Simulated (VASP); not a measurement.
# TiO2 (Anatase): X-ray absorption with a core hole, part 4 of 4

Wanted: the near-edge structure of TiO2 (Anatase). The cell is of the anatase type, one of the forms listed for this formula. The start is a cell from a database of measured crystal structures.

VASP 6.6.1, plane waves and PAW; the level of theory is named at each step.

Still holding for the runs below: This run has no spin polarisation, although Ti can carry a moment.

So far. Step 2 (Relaxation): At PBE, with these data sets, the largest force is down to 0.0010 eV/Å. Step 4 (K edge, Wyckoff site O e, full hole): The smoothed xx curve reaches a tenth of its top at about 519 eV.

**5. K edge, Wyckoff site O e, no hole**

This step: supercell core-hole method, LDA, no hole, no spin polarisation; plane waves and PAW (O, Ti_sv, O) (VASP 6.6.1).

With CLZ = 0 the final states feel no hole, which shows what the hole does. NBANDS covers the range above the edge.

INCAR reads:

```
SYSTEM = TiO2
PREC = Accurate
ENCUT = 400
EDIFF = 1E-06
NELM = 100
ISMEAR = 0
SIGMA = 0.05
LREAL = Auto
ALGO = Normal
GGA = CA
NBANDS = 760
LASPH = .TRUE.
LWAVE = .FALSE.
LCHARG = .FALSE.
ICORELEVEL = 2
CLNT = 1
CLN = 1
CLL = 0
CLZ = 0
CH_LSPEC = .TRUE.
CH_NEDOS = 1500
CH_SIGMA = 0.5
```

POSCAR reads:

```
TiO2
1.0
   -3.7842000000      3.7842000000      9.5146000000
    3.7842000000     -3.7842000000      9.5146000000
    5.6763000000      5.6763000000    -14.2719000000
O Ti O
1 24 47
Direct
    0.1044752539      0.1044752539      0.0000000000
    0.0000000000      0.0000000000      0.0000000000
    0.0000000000      0.0000000000      0.3333333333
    0.0000000000      0.0000000000      0.6666666667
    0.0000000000      0.5000000000      0.0000000000
    0.0000000000      0.5000000000      0.3333333333
    0.0000000000      0.5000000000      0.6666666667
    0.5000000000      0.0000000000      0.0000000000
    0.5000000000      0.0000000000      0.3333333333
    0.5000000000      0.0000000000      0.6666666667
    0.5000000000      0.5000000000      0.0000000000
    0.5000000000      0.5000000000      0.3333333333
    0.5000000000      0.5000000000      0.6666666667
    0.3750000000      0.1250000000      0.1666666667
    0.3750000000      0.1250000000      0.5000000000
    0.3750000000      0.1250000000      0.8333333333
    0.3750000000      0.6250000000      0.1666666667
    0.3750000000      0.6250000000      0.5000000000
    0.3750000000      0.6250000000      0.8333333333
    0.8750000000      0.1250000000      0.1666666667
    0.8750000000      0.1250000000      0.5000000000
    0.8750000000      0.1250000000      0.8333333333
    0.8750000000      0.6250000000      0.1666666667
    0.8750000000      0.6250000000      0.5000000000
    0.8750000000      0.6250000000      0.8333333333
    0.1044752539      0.1044752539      0.3333333333
    0.1044752539      0.1044752539      0.6666666667
    0.1044752539      0.6044752539      0.0000000000
    0.1044752539      0.6044752539      0.3333333333
    0.1044752539      0.6044752539      0.6666666667
    0.6044752539      0.1044752539      0.0000000000
    0.6044752539      0.1044752539      0.3333333333
    0.6044752539      0.1044752539      0.6666666667
    0.6044752539      0.6044752539      0.0000000000
    0.6044752539      0.6044752539      0.3333333333
    0.6044752539      0.6044752539      0.6666666667
    0.4794752539      0.2294752539      0.1666666667
    0.4794752539      0.2294752539      0.5000000000
    0.4794752539      0.2294752539      0.8333333333
    0.4794752539      0.7294752539      0.1666666667
    0.4794752539      0.7294752539      0.5000000000
    0.4794752539      0.7294752539      0.8333333333
    0.9794752539      0.2294752539      0.1666666667
    0.9794752539      0.2294752539      0.5000000000
    0.9794752539      0.2294752539      0.8333333333
    0.9794752539      0.7294752539      0.1666666667
    0.9794752539      0.7294752539      0.5000000000
    0.9794752539      0.7294752539      0.8333333333
    0.2705247461      0.0205247461      0.1666666667
    0.2705247461      0.0205247461      0.5000000000
    0.2705247461      0.0205247461      0.8333333333
    0.2705247461      0.5205247461      0.1666666667
    0.2705247461      0.5205247461      0.5000000000
    0.2705247461      0.5205247461      0.8333333333
    0.7705247461      0.0205247461      0.1666666667
    0.7705247461      0.0205247461      0.5000000000
    0.7705247461      0.0205247461      0.8333333333
    0.7705247461      0.5205247461      0.1666666667
    0.7705247461      0.5205247461      0.5000000000
    0.7705247461      0.5205247461      0.8333333333
    0.3955247461      0.3955247461      0.0000000000
    0.3955247461      0.3955247461      0.3333333333
    0.3955247461      0.3955247461      0.6666666667
    0.3955247461      0.8955247461      0.0000000000
    0.3955247461      0.8955247461      0.3333333333
    0.3955247461      0.8955247461      0.6666666667
    0.8955247461      0.3955247461      0.0000000000
    0.8955247461      0.3955247461      0.3333333333
    0.8955247461      0.3955247461      0.6666666667
    0.8955247461      0.8955247461      0.0000000000
    0.8955247461      0.8955247461      0.3333333333
    0.8955247461      0.8955247461      0.6666666667
```

KPOINTS reads:

```
Automatic mesh
0
Gamma
2 2 2
0 0 0
```

The projector-augmented-wave data sets are O, Ti_sv and O (PBE family, release 64).

The run is started by

```bash
> mpirun -np 8 vasp_std
```

What it wrote:

```text
[... set-up lines as in an earlier step ...]
 entering main loop
       N       E                     dE             d eps       ncg     rms          rms(c)
DAV:   1     0.670231649490E+04    0.67023E+04   -0.17095E+05 12160   0.754E+02
DAV:   2     0.132842757004E+03   -0.65695E+04   -0.58170E+04 12160   0.261E+02
DAV:   3    -0.816903443308E+03   -0.94975E+03   -0.90697E+03 13736   0.107E+02
DAV:   4    -0.899422713247E+03   -0.82519E+02   -0.79808E+02 17832   0.251E+01
DAV:   5    -0.902101805319E+03   -0.26791E+01   -0.26741E+01 13776   0.473E+00    0.111E+02
DAV:   6    -0.717753007026E+03    0.18435E+03   -0.12485E+02 16456   0.451E+01    0.383E+01
DAV:   7    -0.711747987528E+03    0.60050E+01   -0.60982E+01 15032   0.163E+01    0.335E+01
DAV:   8    -0.713260553325E+03   -0.15126E+01   -0.78087E+00 15200   0.114E+01    0.235E+01
DAV:   9    -0.707927011186E+03    0.53335E+01   -0.41377E+00 15504   0.633E+00    0.646E+00
DAV:  10    -0.707677428222E+03    0.24958E+00   -0.58266E-01 15048   0.133E+00    0.255E+00
DAV:  11    -0.707632367717E+03    0.45061E-01   -0.70175E-02 15656   0.475E-01    0.343E-01
DAV:  12    -0.707633178731E+03   -0.81101E-03   -0.20010E-02 13928   0.185E-01    0.493E-01
DAV:  13    -0.707632395760E+03    0.78297E-03   -0.96955E-04 14264   0.877E-02    0.107E-01
DAV:  14    -0.707632402659E+03   -0.68989E-05   -0.20243E-04 13696   0.252E-02    0.536E-02
DAV:  15    -0.707632378954E+03    0.23705E-04   -0.21271E-05 15056   0.127E-02    0.413E-02
DAV:  16    -0.707632373855E+03    0.50989E-05   -0.11702E-05 15800   0.510E-03    0.634E-03
DAV:  17    -0.707632373870E+03   -0.15003E-07   -0.14139E-06  9384   0.176E-03
   1 F= -.70763237E+03 E0= -.70763237E+03  d E =-.144000E-17
 Starting Core_Hole_Spec
 Ending Core_Hole_Spec
```

The job ended after 48 min (8 MPI ranks of Intel Xeon 6975P-C (Granite Rapids), shared host; peak memory 4.3 GiB).

From OUTCAR (step 5):

```text
   NELECT =     576.0000    total number of electrons

 the core state eigenenergies are
   1-  1s   -501.3480
   2-  1s  -4859.4824  2s   -528.4347  2p   -435.6913
   3-  1s  -4859.4828  2s   -528.4350  2p   -435.6916
   4-  1s  -4859.4827  2s   -528.4349  2p   -435.6915
   5-  1s  -4859.4826  2s   -528.4348  2p   -435.6914
   6-  1s  -4859.4828  2s   -528.4350  2p   -435.6916
   7-  1s  -4859.4827  2s   -528.4349  2p   -435.6915
   8-  1s  -4859.4827  2s   -528.4349  2p   -435.6915
   9-  1s  -4859.4827  2s   -528.4349  2p   -435.6915
  10-  1s  -4859.4828  2s   -528.4350  2p   -435.6916
  11-  1s  -4859.4827  2s   -528.4349  2p   -435.6915
  12-  1s  -4859.4827  2s   -528.4349  2p   -435.6915
  13-  1s  -4859.4827  2s   -528.4349  2p   -435.6915
  14-  1s  -4859.4825  2s   -528.4348  2p   -435.6914
  15-  1s  -4859.4827  2s   -528.4349  2p   -435.6915
  16-  1s  -4859.4827  2s   -528.4349  2p   -435.6915
  17-  1s  -4859.4827  2s   -528.4349  2p   -435.6915
  18-  1s  -4859.4828  2s   -528.4350  2p   -435.6916
  19-  1s  -4859.4828  2s   -528.4350  2p   -435.6916
  20-  1s  -4859.4827  2s   -528.4349  2p   -435.6915
  21-  1s  -4859.4828  2s   -528.4350  2p   -435.6916
  22-  1s  -4859.4826  2s   -528.4349  2p   -435.6915
  23-  1s  -4859.4827  2s   -528.4349  2p   -435.6915
  24-  1s  -4859.4827  2s   -528.4349  2p   -435.6915
  25-  1s  -4859.4825  2s   -528.4347  2p   -435.6913
[...]
71-  1s   -501.3479
  72-  1s   -501.3480

 E-fermi :   3.3044

 k-point     1 :       0.0000    0.0000    0.0000
  band No.  band energies     occupation
    ...
    284       2.6174      2.00000
    285       2.9245      2.00000
    286       2.9245      2.00000
    287       3.0010      2.00000
    288       3.0011      2.00000
    289       5.0102      0.00000
    290       5.7755      0.00000
    291       5.8857      0.00000
    292       5.8857      0.00000
    293       5.8857      0.00000
    ...

  Total      -64.9191084    -64.9191979    -68.0006448     -0.0083857      0.0793457      0.0793485
  in kB     -127.2310704   -127.2312457   -133.2703890     -0.0164347      0.1555049      0.1555104
  external PRESSURE =    -129.2442350 kB  Pullay stress =       0.0000000 kB

 POSITION                                       TOTAL-FORCE (eV/Angst)
 -----------------------------------------------------------------------------------
      0.00000      0.00000      1.98808        -0.000186     -0.000146     -0.211011
      0.00000      0.00000      0.00000         0.000002      0.000007      0.000007
      1.89210      1.89210     -4.75730        -0.000021     -0.000004      0.000003
      3.78420      3.78420     -9.51460         0.000009      0.000013      0.000001
      1.89210     -1.89210      4.75730        -0.000008     -0.000001     -0.000001
      3.78420     -0.00000      0.00000         0.000016     -0.000000      0.000003
      5.67630      1.89210     -4.75730        -0.000031     -0.000000      0.000011
     -1.89210      1.89210      4.75730        -0.000005      0.000010      0.000005
     -0.00000      3.78420      0.00000         0.000003      0.000026     -0.000000
      1.89210      5.67630     -4.75730         0.000001     -0.000021     -0.000007
      0.00000      0.00000      9.51460        -0.000013      0.000010      0.000009
      1.89210      1.89210      4.75730        -0.000014      0.000000      0.000006
      3.78420      3.78420     -0.00000         0.000009      0.000017     -0.000007
      0.00000      1.89210      2.37865        -0.000006      0.000002      0.000028
      1.89210      3.78420     -2.37865         0.000015     -0.000012     -0.000007
      3.78420      5.67630     -7.13595         0.000011      0.000006     -0.000009
      1.89210      0.00000      7.13595        -0.000004     -0.000006     -0.000008
      3.78420      1.89210      2.37865        -0.000001      0.000003     -0.000004
      5.67630      3.78420     -2.37865         0.000009      0.000010      0.000015
     -1.89210      3.78420      7.13595         0.000018     -0.000010     -0.000036
      0.00000      5.67630      2.37865        -0.000005     -0.000004     -0.000005
      1.89210      7.56840     -2.37865         0.000001     -0.000007      0.000034
      0.00000      1.89210     11.89325         0.000001     -0.000017      0.000002
      1.89210      3.78420      7.13595         0.000009     -0.000009      0.000001
[...]
-----------------------------------------------------------------------------------
    total drift:                               -0.000004      0.000012      0.000003

  FREE ENERGIE OF THE ION-ELECTRON SYSTEM (eV)
  ---------------------------------------------------
  free  energy   TOTEN  =      -707.6323738698 eV

  energy  without entropy=     -707.6323738698  energy(sigma->0) =     -707.63237387

[... 8 parts as in an earlier step ...]

[... 7 further parts left out ...]
```

Numbers from this step:

* free energy (TOTEN): -707.6324 eV
* Fermi energy: 3.304 eV
* pressure: -12.92 GPa

The imaginary dielectric function times 10^5 has structure finer than the step of the table below, so its rows give means over 2 eV, whole bins alone (the curve runs from 516 to 561 eV). Peaks (eV: height): xx 521.8: 13.2, 528.9: 4.01, 535.0: 4.93, 541.2: 3.44; yy 521.3: 3.63, 524.7: 10.9, 534.7: 8.60, 542.3: 2.63; zz 521.2: 4.04, 524.3: 10.3, 529.7: 3.68, 535.6: 6.21, 542.0: 3.29.

Smoothed further by a Gaussian, to a width of roughly 1 to 1.2 eV in all; heights scale with one over the cell volume; the energy axis is the program's own, and the fall at its high end is where NBANDS ends. The imaginary dielectric function times 10^5 by photon energy; means over each step:

```
photon energy (eV)       xx      yy      zz
               518  0.00205  3.9e-4  1.9e-4
               520     2.13   0.907    1.05
               522     9.62    2.53    2.34
               524    0.814    7.36    7.63
               526    0.556    3.22    2.10
               528     2.73   0.977    2.08
               530     3.05    1.39    3.05
               532     2.50    1.41    1.71
               534     3.39    6.19    2.52
               536     3.07    5.77    5.04
               538     1.04    1.51    1.67
               540     2.36    1.79    2.15
               542     3.04    2.41    2.93
               544     2.96    1.81    1.80
               546     1.46   0.977    1.59
               548     1.53    1.27    1.36
               550     1.50    1.38    1.81
               552     1.15    1.01    1.45
               554   0.0300  0.0411  0.0461
               556        0       0       0
```

The smoothed xx curve reaches a tenth of its top at about 520 eV.

**6. Summary**

This step: supercell core-hole method, LDA; plane waves and PAW (VASP 6.6.1).

This step runs nothing: it gathers the runs above.

Core-hole runs:

```
site       hole  cost (core minutes)
 O e  full hole                340.6
 O e    no hole                387.7
```

**7. Results**

| Property | Result |
| --- | --- |
| K edge of O e, full hole | xx reaches a tenth of its top at 519.39 eV on the program's axis; share within the next 5 eV of the next 20 eV: 28 % |
| K edge of O e, no hole | xx reaches a tenth of its top at 520.11 eV on the program's axis; share within the next 5 eV of the next 20 eV: 42 % |

In words: The O K edge, for light polarised along x, reaches a tenth of its top at 519.39 eV on the program's axis. That mark passes over any weaker pre-edge, and only dipole transitions enter. In the charged run (full hole) weight just under or at the onset may be a state bound to the hole or the highest filled band counted as a final state; this wasn't checked, so onset and share of that run are in doubt. Share of the first 20 eV of absorption that lies within 5 eV of the onset: 42 % with no hole and 28 % with full hole. One site of the element was run (Wyckoff letter e). With 72 atoms and a 2×2×2 mesh the peak shapes still carry the imprint of the mesh. The fall at the high end is where NBANDS ends. The other core electrons stay frozen, so neither the program's energy axis nor the change of TOTEN is an excitation energy; spectra are aligned at the onset when set beside measurement. The given cell is kept, although it stands at -12.8 GPa at LDA and ENCUT = 400 eV, which holds the mismatch of the given cell with this functional and any basis-set error; the relaxation of the atoms, at PBE and ENCUT = 520 eV, gave +5.4 GPa. The atoms were relaxed with other settings, and carry forces of up to 0.21 eV/Å in the first static run, at LDA. Not tabulated here, as repeats of values shown or as unfit to read for their mesh, reference level or band range: gaps (K edge, relaxation, supercell without a hole); pressures of a box with vacuum or a charge (K edge); core levels (K edge).

[Lines on the potential files, build, host, timing and source positions are cut from VASP's logs without a mark.]

[Logs are printed without paths, hosts, clocks, repeated set-up lines and the standing remarks that a program may print on its own settings, such as how far it seeks lower states.]

[Hosts, paths, dates, database ids (printed as entryN), source tags and the programs' standing remarks are cut or masked in the printed files.]
